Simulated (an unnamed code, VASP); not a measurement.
# As (V_As-V_As): VASP beside the unnamed code, part 2 of 2

One calculation is typed for both programs; each brings its own data sets and cutoff. How far apart do they land?  The cell is taken from a series of runs on this material, whose earlier steps may have relaxed or scaled it; both programs get it as it stands.

VASP 6.6.1 and the unnamed code.

So far: Set-up; VASP: single point, PBE0.

In doubt: a hybrid run on one k-point, which bears on gaps, levels and energies.

## 3. The unnamed code: single point, PBE0

Level of this step: the unnamed code beside VASP: Kohn-Sham DFT, plane waves, PBE0 (unnamed code).

The unnamed code runs on its default PAW (the set named soft_2) files.

The same cell, functional and mesh now go to the unnamed code.

input.yaml

```yaml
crystal:
  lattice:
    - [10.81644559, 0.0, 0.0]
    - [-5.40822279, 9.36731666, 0.0]
    - [0.0, 0.0, 30.0]
  atoms:
    - { symbol: As, position: [-0.01126824, 0.00794978, 0.47977694] }
    - { symbol: As, position: [0.1323569, 0.24596286, 0.52435188] }
    - { symbol: As, position: [0.02454663, 0.35457659, 0.47688199] }
    - { symbol: As, position: [0.13937391, 0.59268561, 0.52095575] }
    - { symbol: As, position: [-0.00015907, 0.67526574, 0.47741249] }
    - { symbol: As, position: [0.10099906, 0.89619245, 0.52365815] }
    - { symbol: As, position: [0.32167106, -0.00266032, 0.47724845] }
    - { symbol: As, position: [0.45354381, 0.22160954, 0.52383568] }
    - { symbol: As, position: [0.37053966, 0.36095622, 0.48036291] }
    - { symbol: As, position: [0.4046068, 0.85801864, 0.52077025] }
    - { symbol: As, position: [0.64296506, -0.0269273, 0.47683052] }
    - { symbol: As, position: [0.78649617, 0.21111952, 0.52140744] }
    - { symbol: As, position: [0.67440505, 0.32305494, 0.47751718] }
    - { symbol: As, position: [0.77536775, 0.54366508, 0.52392817] }
    - { symbol: As, position: [0.63585276, 0.62637478, 0.48038958] }
    - { symbol: As, position: [0.75079665, 0.86465022, 0.52438316] }
  periodic: [true, true, false]
basis:
  ecutwfc: 420
  xc_grid: 2
hamiltonian:
  xc: pbe0
kpoints:
  mp_grid: { grid: [1, 1, 1] }
scf:
  occupations: { method: fixed }
  max_iter: 80
output:
  forces: true
  eigenvalues: true
checkpoint:
  write: "../q0.point.pbe0.run"
  compress: false
  write_wavefunctions: false
  write_every: 100000
```

The run is started by

```sh
$ dft run input.yaml --threads 4 --pin off --max-ram 10362MiB --backend cpu --events-out ev --progress --plain --runs-dir out
```

Numbers of over 12 decimals in the logs are rounded to 6 here.

Output:

```text
Engine: dft, x86_64-unknown-linux-gnu
Pseudopotentials: kind: paw
Pseudopotential: As, paw, valence charge 15, recommended cutoff 420 eV (normal), As.paw
Functional definition: PBE0
  parameter a = 0.25
  parameter kappa = 0.804
  parameter beta = 0.066725
  exchange = (1 - a)*pbe_x(kappa = kappa, mu = beta*pi^2/3) + a*exact_x
  correlation = pbe_c(beta = beta)
davidson cushion auto → on  (no smearing: the cushion is to keep the highest requested band from converging to the state above it; pin scf.eigensolver.cushion to override)
Crystal: 16 atoms, lattice volume = 3039.632 Å³
Basis set: ecut = 420 eV, 59321 PW (Γ), exchange–correlation on 150×150×432 points (8 copies of the dense FFT grid, shifted against one another)
Bands: 144, of which v1, the nominal top of the filled ones, is band 120 counted from 1 (119 counted from 0)
Symmetry: 1 space group operations
Space group: P1 (ITA 1), of the structure as read, at distance tolerance 1.4e-4 Å
k-points: 1
Non-local potential: As, projectors of the file, l = 0: 2, l = 1: 2, l = 2: 3, l = 3: 1
PAW form: soft (Blöchl's): semilocal exchange-correlation on the pseudo side does not see the compensation charge
PAW frozen core: As, regenerated for the run's functional, and the local potential with it (the file was generated under x = pbe(κ = 0.804, μ = 0.219515), c = pbe(β = 0.066725))
PAW one-centre angular grid: As, 590 points (default); XC on 64 Gauss nodes
Initial density: superposition of atomic densities (neutral atoms: chi_scale 0, normalization atom), corrected by the library's trained network
Initial wavefunctions: pseudopotential atomic-orbital guess
Functional: x = pbe(κ = 0.804, μ = 0.219515), c = pbe(β = 0.066725), warm-up for x = 0.75 pbe(κ = 0.804, μ = 0.219515) + 0.25 exact, c = pbe(β = 0.066725)
SCF iter   1: F=—  HF=-77693.460123 eV  |F-HF|=—  |Δ(HF+E_count)|=         —  Δρ=2.75e-3  dr2=4.73e-1  ethr=1.77e-3  ⟨swp⟩=8.0  Hψ=602  notcnv=0
preconditioner: auto → none  [insulator: Δε(μ)=1.315 eV  Ē_g=8.306 eV  n_scr=286 (ndim 8)  ℏωp=6.0 eV  f_vac=0.822]
SCF iter   2: F=—  HF=-77693.427797 eV  |F-HF|=—  |Δ(HF+E_count)|=   3.23e-2  Δρ=1.88e-3  dr2=4.32e-1  ethr=1.97e-4  ⟨swp⟩=8.0  Hψ=400  notcnv=0
SCF iter   3: F=—  HF=-77693.359121 eV  |F-HF|=—  |Δ(HF+E_count)|=   6.87e-2  Δρ=9.51e-4  dr2=6.91e-2  ethr=1.80e-4  ⟨swp⟩=4.0  Hψ=355  notcnv=0
SCF iter   4: F=—  HF=-77693.352450 eV  |F-HF|=—  |Δ(HF+E_count)|=   6.67e-3  Δρ=4.42e-4  dr2=1.49e-2  ethr=2.88e-5  ⟨swp⟩=4.0  Hψ=351  notcnv=0
iter 5 solved again at ethr=4.36e-7 eV; its pass at ethr=6.22e-6 eV (dr2=1.05e-3 eV) is discarded
SCF iter   5: F=—  HF=-77693.351002 eV  |F-HF|=—  |Δ(HF+E_count)|=   1.45e-3  Δρ=1.83e-4  dr2=1.10e-3  ethr=4.36e-7  ⟨swp⟩=6.0  Hψ=747  notcnv=0
SCF iter   6: F=—  HF=-77693.351259 eV  |F-HF|=—  |Δ(HF+E_count)|=   2.57e-4  Δρ=9.04e-5  dr2=2.73e-4  ethr=4.36e-7  ⟨swp⟩=4.0  Hψ=369  notcnv=0
SCF iter   7: F=-77693.351365 eV  HF=-77693.351353 eV  |F-HF|=1.20e-5  |Δ(HF+E_count)|=   9.35e-5  Δρ=3.36e-5  dr2=3.49e-5  ethr=1.14e-7  ⟨swp⟩=5.0  Hψ=369  notcnv=0
SCF 1 stopped early in 7 iterations: F = -77693.351365 eV  dr2 = 3.49e-5
  greatest PAW one-centre occupation: 0.999 electrons in one spin orbital (limit 2), on the As atom at site 5 (counted from 0), in its partial waves of l = 2
Initial density: handed on by an earlier stage of this run
Initial wavefunctions: those handed on with the density
Functional: x = 0.75 pbe(κ = 0.804, μ = 0.219515) + 0.25 exact, c = pbe(β = 0.066725)
Exchange kernel: α = 0.2500, full range, Wigner–Seitz truncation, v(0) = 6361.1013 eV·Å³, q-mesh 1×1×1, nearest image of the exchange supercell L = 10.82 Å, pair-density grid 45×45×120, without the augmentation charges, whose exchange is taken in its separable form (sized by the pseudopotential files, 64×64×216 at the most)
Frozen-core exchange: fock
SCF iter   1: F=—  HF=-77710.011600 eV  |F-HF|=—  |Δ(HF+E_count)|=         —  Δρ=2.25e-3  dr2=7.00e-2  ethr=1.45e-7  ⟨swp⟩=20.0  Hψ=939  notcnv=4
preconditioner: auto → none  [insulator: Δε(μ)=2.360 eV  Ē_g=10.024 eV  n_scr=286 (ndim 8)  ℏωp=5.9 eV  f_vac=0.821]
SCF iter   2: F=—  HF=-77709.917797 eV  |F-HF|=—  |Δ(HF+E_count)|=   9.38e-2  Δρ=9.13e-4  dr2=1.66e-2  ethr=1.45e-7  ⟨swp⟩=7.0  Hψ=713  notcnv=0
[...]
SCF iter  10: F=-77710.001038 eV  HF=-77710.001052 eV  |F-HF|=1.35e-5  |Δ(HF+E_count)|=   2.61e-4  Δρ=2.39e-5  dr2=3.31e-5  ethr=1.77e-9  ⟨swp⟩=7.0  Hψ=538  notcnv=0
SCF 2 stopped early in 10 iterations: F = -77710.001038 eV  dr2 = 3.31e-5
  Residual-converged pass: ⟨swp⟩=4.0  Hψ=411  notcnv=0  max |occ|·‖R‖ = 6.0e-6 eV (tolerance 6.7e-6 eV)  dr2=3.31e-5  dr2_onsite=4.77e-7  max |Δocc| = 0.0e0
hybrid outer 1: dexx = +1.063e-1 eV, tail = 5.83e-4 eV
Exchange kernel: α = 0.2500, full range, Wigner–Seitz truncation, v(0) = 6361.1013 eV·Å³, q-mesh 1×1×1, nearest image of the exchange supercell L = 10.82 Å, pair-density grid 45×45×120, without the augmentation charges, whose exchange is taken in its separable form (sized by the pseudopotential files, 64×64×216 at the most)
Frozen-core exchange: fock
SCF iter   1: F=—  HF=-77710.003758 eV  |F-HF|=—  |Δ(HF+E_count)|=         —  Δρ=2.38e-5  dr2=1.65e-5  ethr=1.21e-6  ⟨swp⟩=5.0  Hψ=330  notcnv=0
preconditioner: auto → none  [insulator: Δε(μ)=2.366 eV  Ē_g=10.049 eV  n_scr=286 (ndim 8)  ℏωp=5.9 eV  f_vac=0.821]
SCF iter   2: F=—  HF=-77710.003777 eV  |F-HF|=—  |Δ(HF+E_count)|=   1.84e-5  Δρ=1.51e-5  dr2=6.68e-6  ethr=5.71e-9  ⟨swp⟩=6.0  Hψ=610  notcnv=0
SCF iter   3: F=—  HF=-77710.003777 eV  |F-HF|=—  |Δ(HF+E_count)|=   7.41e-7  Δρ=7.57e-6  dr2=3.26e-6  ethr=2.59e-9  ⟨swp⟩=6.0  Hψ=388  notcnv=0
SCF iter   4: F=—  HF=-77710.003777 eV  |F-HF|=—  |Δ(HF+E_count)|=   8.97e-8  Δρ=3.92e-6  dr2=3.02e-6  ethr=1.28e-9  ⟨swp⟩=5.0  Hψ=388  notcnv=0
SCF iter   5: F=—  HF=-77710.003777 eV  |F-HF|=—  |Δ(HF+E_count)|=   5.00e-7  Δρ=1.65e-6  dr2=3.57e-7  ethr=1.19e-9  ⟨swp⟩=4.0  Hψ=354  notcnv=0
SCF iter   6: F=—  HF=-77710.003777 eV  |F-HF|=—  |Δ(HF+E_count)|=   8.08e-8  Δρ=7.75e-7  dr2=3.56e-8  ethr=1.34e-10  ⟨swp⟩=5.0  Hψ=358  notcnv=0  defer=2
SCF iter   7: F=-77710.003777 eV  HF=-77710.003777 eV  |F-HF|=1.08e-9  |Δ(HF+E_count)|=   7.54e-9  Δρ=2.63e-7  dr2=2.18e-9  ethr=1.37e-11  ⟨swp⟩=7.0  Hψ=394  notcnv=0
SCF 3 converged in 7 iterations: F = -77710.003777 eV  dr2 = 2.18e-9
  Residual-converged pass: ⟨swp⟩=3.0  Hψ=411  notcnv=0  max |occ|·‖R‖ = 1.2e-6 eV (tolerance 1.3e-6 eV)  dr2=2.21e-9  dr2_onsite=3.48e-10  max |Δocc| = 0.0e0
hybrid outer 2: dexx = +1.724e-5 eV, tail = 2.09e-7 eV, Δε = 5.27e-3 eV (about 1.86e-4 eV left of the loop's levels), ΔF = 6.90e-3 eV/Å (tail 1.02e-3)
Exchange kernel: α = 0.2500, full range, Wigner–Seitz truncation, v(0) = 6361.1013 eV·Å³, q-mesh 1×1×1, nearest image of the exchange supercell L = 10.82 Å, pair-density grid 45×45×120, without the augmentation charges, whose exchange is taken in its separable form (sized by the pseudopotential files, 64×64×216 at the most)
Frozen-core exchange: fock
SCF iter   1: F=—  HF=-77710.003777 eV  |F-HF|=—  |Δ(HF+E_count)|=         —  Δρ=3.99e-7  dr2=5.57e-9  ethr=4.34e-10  ⟨swp⟩=6.0  Hψ=339  notcnv=0
SCF iter   2: F=-77710.003777 eV  HF=-77710.003777 eV  |F-HF|=2.82e-9  |Δ(HF+E_count)|=   5.53e-9  Δρ=3.16e-7  dr2=3.81e-9  ethr=5.70e-12 (applied; sched 2.17e-12)  ⟨swp⟩=7.0  Hψ=571  notcnv=0  defer=1
SCF 4 converged in 2 iterations: F = -77710.003777 eV  dr2 = 3.81e-9
  Residual-converged pass: ⟨swp⟩=2.0  Hψ=206  notcnv=0  max |occ|·‖R‖ = 1.9e-6 eV (tolerance 2.0e-6 eV)  dr2=3.82e-9  dr2_onsite=5.54e-10  max |Δocc| = 0.0e0
hybrid outer 3: dexx = +3.493e-9 eV, tail = 8.77e-9 eV, Δε = 8.18e-5 eV (about 3.87e-5 eV left of the loop's levels), ΔF = 2.70e-4 eV/Å (tail 2.95e-4)
WARN: the filled states extend beyond the cell (their overlap across the Brillouin zone is 0.256, against 0 in a metal and nearly 1 for localised states). With one k-point a hybrid's gap, moments and forces can then be wrong. Use a denser k-mesh, or a larger cell for a defect
hybrid SCF converged: 3 outer / 19 inner (+7 warm-up), last move |dexx| = 3.49e-9 eV, tail = 8.77e-9 eV
Stability not checked: this state was not tested for a lower state beside it, because the functional holds exact exchange (a hybrid, or Hartree-Fock), whose exchange loop this test does not read (fock_operator; see scf.lower_state_search)
Free energy (F): -77710.003777 eV
Frozen-core exchange: fock
Harris-Foulkes:  -77710.003777 eV  (|F-HF|=2.82e-9)
Internal energy: -77710.003777 eV  (E = F + TS)
E sigma→0 (E₀):  -77710.003777 eV
Fermi energy:    -6.196316 eV
--- Per-component energies (eV) ---
  E_band       = -8094.849653
  E_kinetic    = 1609.395733
  E_local      = -368161.714849  (includes V_loc(G=0)·N_el)
  E_nonlocal   = -10737.733932
  E_hartree    = 183751.680607
  E_xc         = -964.993522
  E_vxc        = -962.123564  (∫ρ·V_xc dr)
  E_exx        = -1073.365714  (= α·E_x^exact, valence–valence)
  E_paw        = -28564.997274  (= ΣΔE_a)
  E_vpaw       = 4800.699020  (= ΣTr[D̂ρ^β])
  E_aug_tail   = 0.000121  (compensation charges beyond the density's cutoff)
  E_ewald      = 146444.340332
  E_core_change = -12.615278  (= ΣΔE_core)
  E_smearing   = -0.000000  (= −TS)
  E_closure    = 0.000000  (closes the sum)
  Σ components = -77710.003777   (vs F -77710.003777, Δ=1.46e-11)
--- Forces (eV/Å), atoms counted from 1 ---
  atom   1  As     0.23473080    -0.13467361     0.23567354
  atom   2  As     0.13941578     0.39320426    -0.48706569
  atom   3  As     0.26291095     0.31118996     0.49088547
  atom   4  As    -0.21279870    -0.52629386    -0.28425187
  atom   5  As    -0.26398507     0.19735613     0.41317131
  atom   6  As     0.00898285    -0.00642953    -0.52230637
  atom   7  As    -0.29376350     0.12936735     0.41979989
  atom   8  As     0.29417245    -0.12873414    -0.41900884
  atom   9  As    -0.33961679    -0.44998680     0.27915686
  atom  10  As     0.34117143     0.45375634    -0.27442207
  atom  11  As    -0.14115172    -0.39336199     0.48734940
  atom  12  As    -0.23642739     0.13334870    -0.23556992
  atom  13  As    -0.00837490     0.00232636     0.52547445
  atom  14  As     0.25869002    -0.19276670    -0.41805237
  atom  15  As     0.21954600     0.52626132     0.28088350
  atom  16  As    -0.26351419    -0.31455475    -0.49150626
  max |Σ_I F_I| component: 2.11e-4 eV/Å
--- Band table (eV) ---
  k-point 0: bands = [... 116 lower, -6.5929, -6.4723, -6.4509, -6.1963, -3.8305, -3.3741, -3.2318, -2.9184, ... 20 higher]
  the weakly bound empty levels are not read free of the cell's end (exact_exchange)
```

Elapsed: 1.8 min, on 4 threads of Intel Xeon Platinum 8488C (Sapphire Rapids), shared host; peak memory 3.4 GiB.

## 4. Side by side

Known differences besides the PAW data sets themselves: exact exchange at q = 0 is treated differently, which shows on coarse meshes; VASP keeps PBE cores, the unnamed code makes them for the functional; fixed occupations in the unnamed code, narrow Gaussian smearing in VASP; the unnamed code cuts the interaction across the vacuum, VASP repeats the sheet with a dipole correction; the data sets hold 240 valence electrons in the unnamed code (default PAW (the set named soft_2) files) and 80 in VASP; the cutoff is 420 eV in the unnamed code and 400 eV in VASP; VASP takes a coarser grid for exact exchange (PRECFOCK = Fast). Total energies have different zeros and are not compared.

Compared:

```csv
quantity,unnamed code,VASP,difference
gap on the k mesh (eV),2.366,2.419,-0.053
```

Forces on 10 of the 16 atoms, picked by the larger force of the two programs (eV/Å; atoms numbered as in POSCAR):

```csv
atom,"unnamed code x, y, z","VASP x, y, z"
As2,"0.139, 0.393, -0.487","0.138, 0.392, -0.521"
As3,"0.263, 0.311, 0.491","0.262, 0.309, 0.525"
As4,"-0.213, -0.526, -0.284","-0.221, -0.525, -0.311"
As5,"-0.264, 0.197, 0.413","-0.255, 0.194, 0.436"
As7,"-0.294, 0.129, 0.420","-0.287, 0.123, 0.443"
As9,"-0.340, -0.450, 0.279","-0.335, -0.457, 0.306"
As10,"0.341, 0.454, -0.274","0.336, 0.460, -0.301"
As11,"-0.141, -0.393, 0.487","-0.140, -0.392, 0.521"
As15,"0.220, 0.526, 0.281","0.228, 0.525, 0.307"
As16,"-0.264, -0.315, -0.492","-0.263, -0.313, -0.525"
```

The forces differ by 16 meV/Å r.m.s., which is 4.6 % of the r.m.s. force of 0.34 eV/Å (both taken over all components).

## 5. Outcome

* r.m.s. force difference (single point, PBE0): 4.6 % of the r.m.s. force
* difference in gap on the k mesh (single point, PBE0): -0.053 eV

**Reading.** The r.m.s. force difference is 4.6 % of the r.m.s. force (single point, PBE0), beyond the 3 % picked in this series as the mark of a large difference. No further run was made for the single point, PBE0 pair; the unlike valence counts (240 against 80 electrons) are a candidate cause, untested here. Differences of this kind measure data sets and numerical settings, not the functional's error against experiment.

[Lines on the potential files, build, host, timing and source positions are cut from VASP's logs without a mark.]

[Logs are printed without paths, hosts, clocks, repeated set-up lines and the standing remarks that a program may print on its own settings, such as how far it seeks lower states.]

[Hosts, paths, dates, database ids (printed as entryN), source tags and the programs' standing remarks are cut or masked in the printed files.]
